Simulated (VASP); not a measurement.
A run of VASP 6.6.1 is set up as follows.

The input INCAR:

```
SYSTEM = Na8Al7Si8
ALGO = Fast
EDIFF = 1E-7
ENCUT = 520
GGA = PE
ISIF = 2
ISMEAR = -1
LASPH = .TRUE.
LCHARG = .FALSE.
LREAL = Auto
LWAVE = .FALSE.
NBANDS = 72
NELM = 100
PREC = Accurate
SIGMA = 0.05
```

The input KPOINTS:

```
k-points
0
G
  2 2 2
  0 0 0
```

POSCAR

```
Na8Al7Si8
1.0
    8.1878860000      0.0000000000      0.0000000000
    0.0000000000      8.1878860000      0.0000000000
    0.0000000000      0.0000000000      7.3057320000
Al Si Na
7 8 8
Direct
    0.3686913814      0.1182344258     -0.0009359774
    0.1254999154      0.3753810202      0.0051986577
    0.3686884502      0.6323919263     -0.0009362512
    0.8828464392      0.1182614169     -0.0009213314
    0.6255510885      0.3754591845     -0.0010769626
    0.8830017907      0.6323866747     -0.0009480227
    0.6257693378      0.8754687107     -0.0070593884
    0.1257716583      0.1211068400      0.2101184385
    0.3746880452      0.3752631632      0.7920296009
    0.1258807218      0.6296963587      0.2102601081
    0.3713909793      0.8752897879      0.7879779877
    0.6258236864      0.1248985391      0.2061468994
    0.8760664230      0.3752542476      0.7919263942
    0.6259579090      0.6261733493      0.2059799073
    0.8803263748      0.8753055428      0.7881567514
    0.1255957887      0.1226653620      0.6374884816
    0.3715125003      0.3753449914      0.3672404079
    0.1256164290      0.6279401057      0.6375815592
    0.3730487943      0.8754655353      0.3603946873
    0.6257550484      0.1210606743      0.6309559398
    0.8798692361      0.3754386663      0.3670979171
    0.6256806702      0.6297329982      0.6308100270
    0.8787382970      0.8754445287      0.3605136350
```

Potentials or basis: VASP PAW PBE potentials, release 64 (Al, Si, Na_pv).

Launch:

```bash
$ cat potpaw_PBE.64/Al/POTCAR potpaw_PBE.64/Si/POTCAR potpaw_PBE.64/Na_pv/POTCAR > POTCAR
$ mpirun -np 1 vasp_std > vasp.out
```

What does it give for the band gap on the k mesh?

None (metal or under the smearing width).

Estimate the largest force.

0.011 eV/Å.

Forces on the atoms (eV/Å):
```
Al  -0.005  0.000  0.001
Al   0.002  0.000 -0.006
Al   0.000  0.002  0.002
Al   0.001  0.000  0.004
Al   0.000  0.001  0.005
Al  -0.002  0.003  0.001
Al   0.002  0.000  0.004
Si   0.001 -0.003 -0.006
Si   0.006  0.001  0.004
Si  -0.001 -0.001 -0.009
Si  -0.002  0.001  0.004
Si  -0.003  0.000 -0.011
Si   0.001  0.003  0.008
Si  -0.005 -0.004 -0.003
Si   0.000  0.002  0.002
Na   0.001 -0.001  0.002
Na   0.002  0.001 -0.002
Na   0.001  0.001  0.000
Na   0.000 -0.001  0.000
Na  -0.001  0.000  0.001
Na   0.001  0.000 -0.001
Na   0.000 -0.001  0.002
Na  -0.001 -0.001 -0.001
```

Caveat: the k mesh is coarse (spacing up to 0.43 Å⁻¹), so the values aren't converged.

The PBE single point behind this (23 atoms in its input) took 7.1 min (wall time) on one MPI rank of Intel Xeon Platinum 8259CL (Skylake/Cascade Lake). The host was shared with other jobs, which can slow a run.
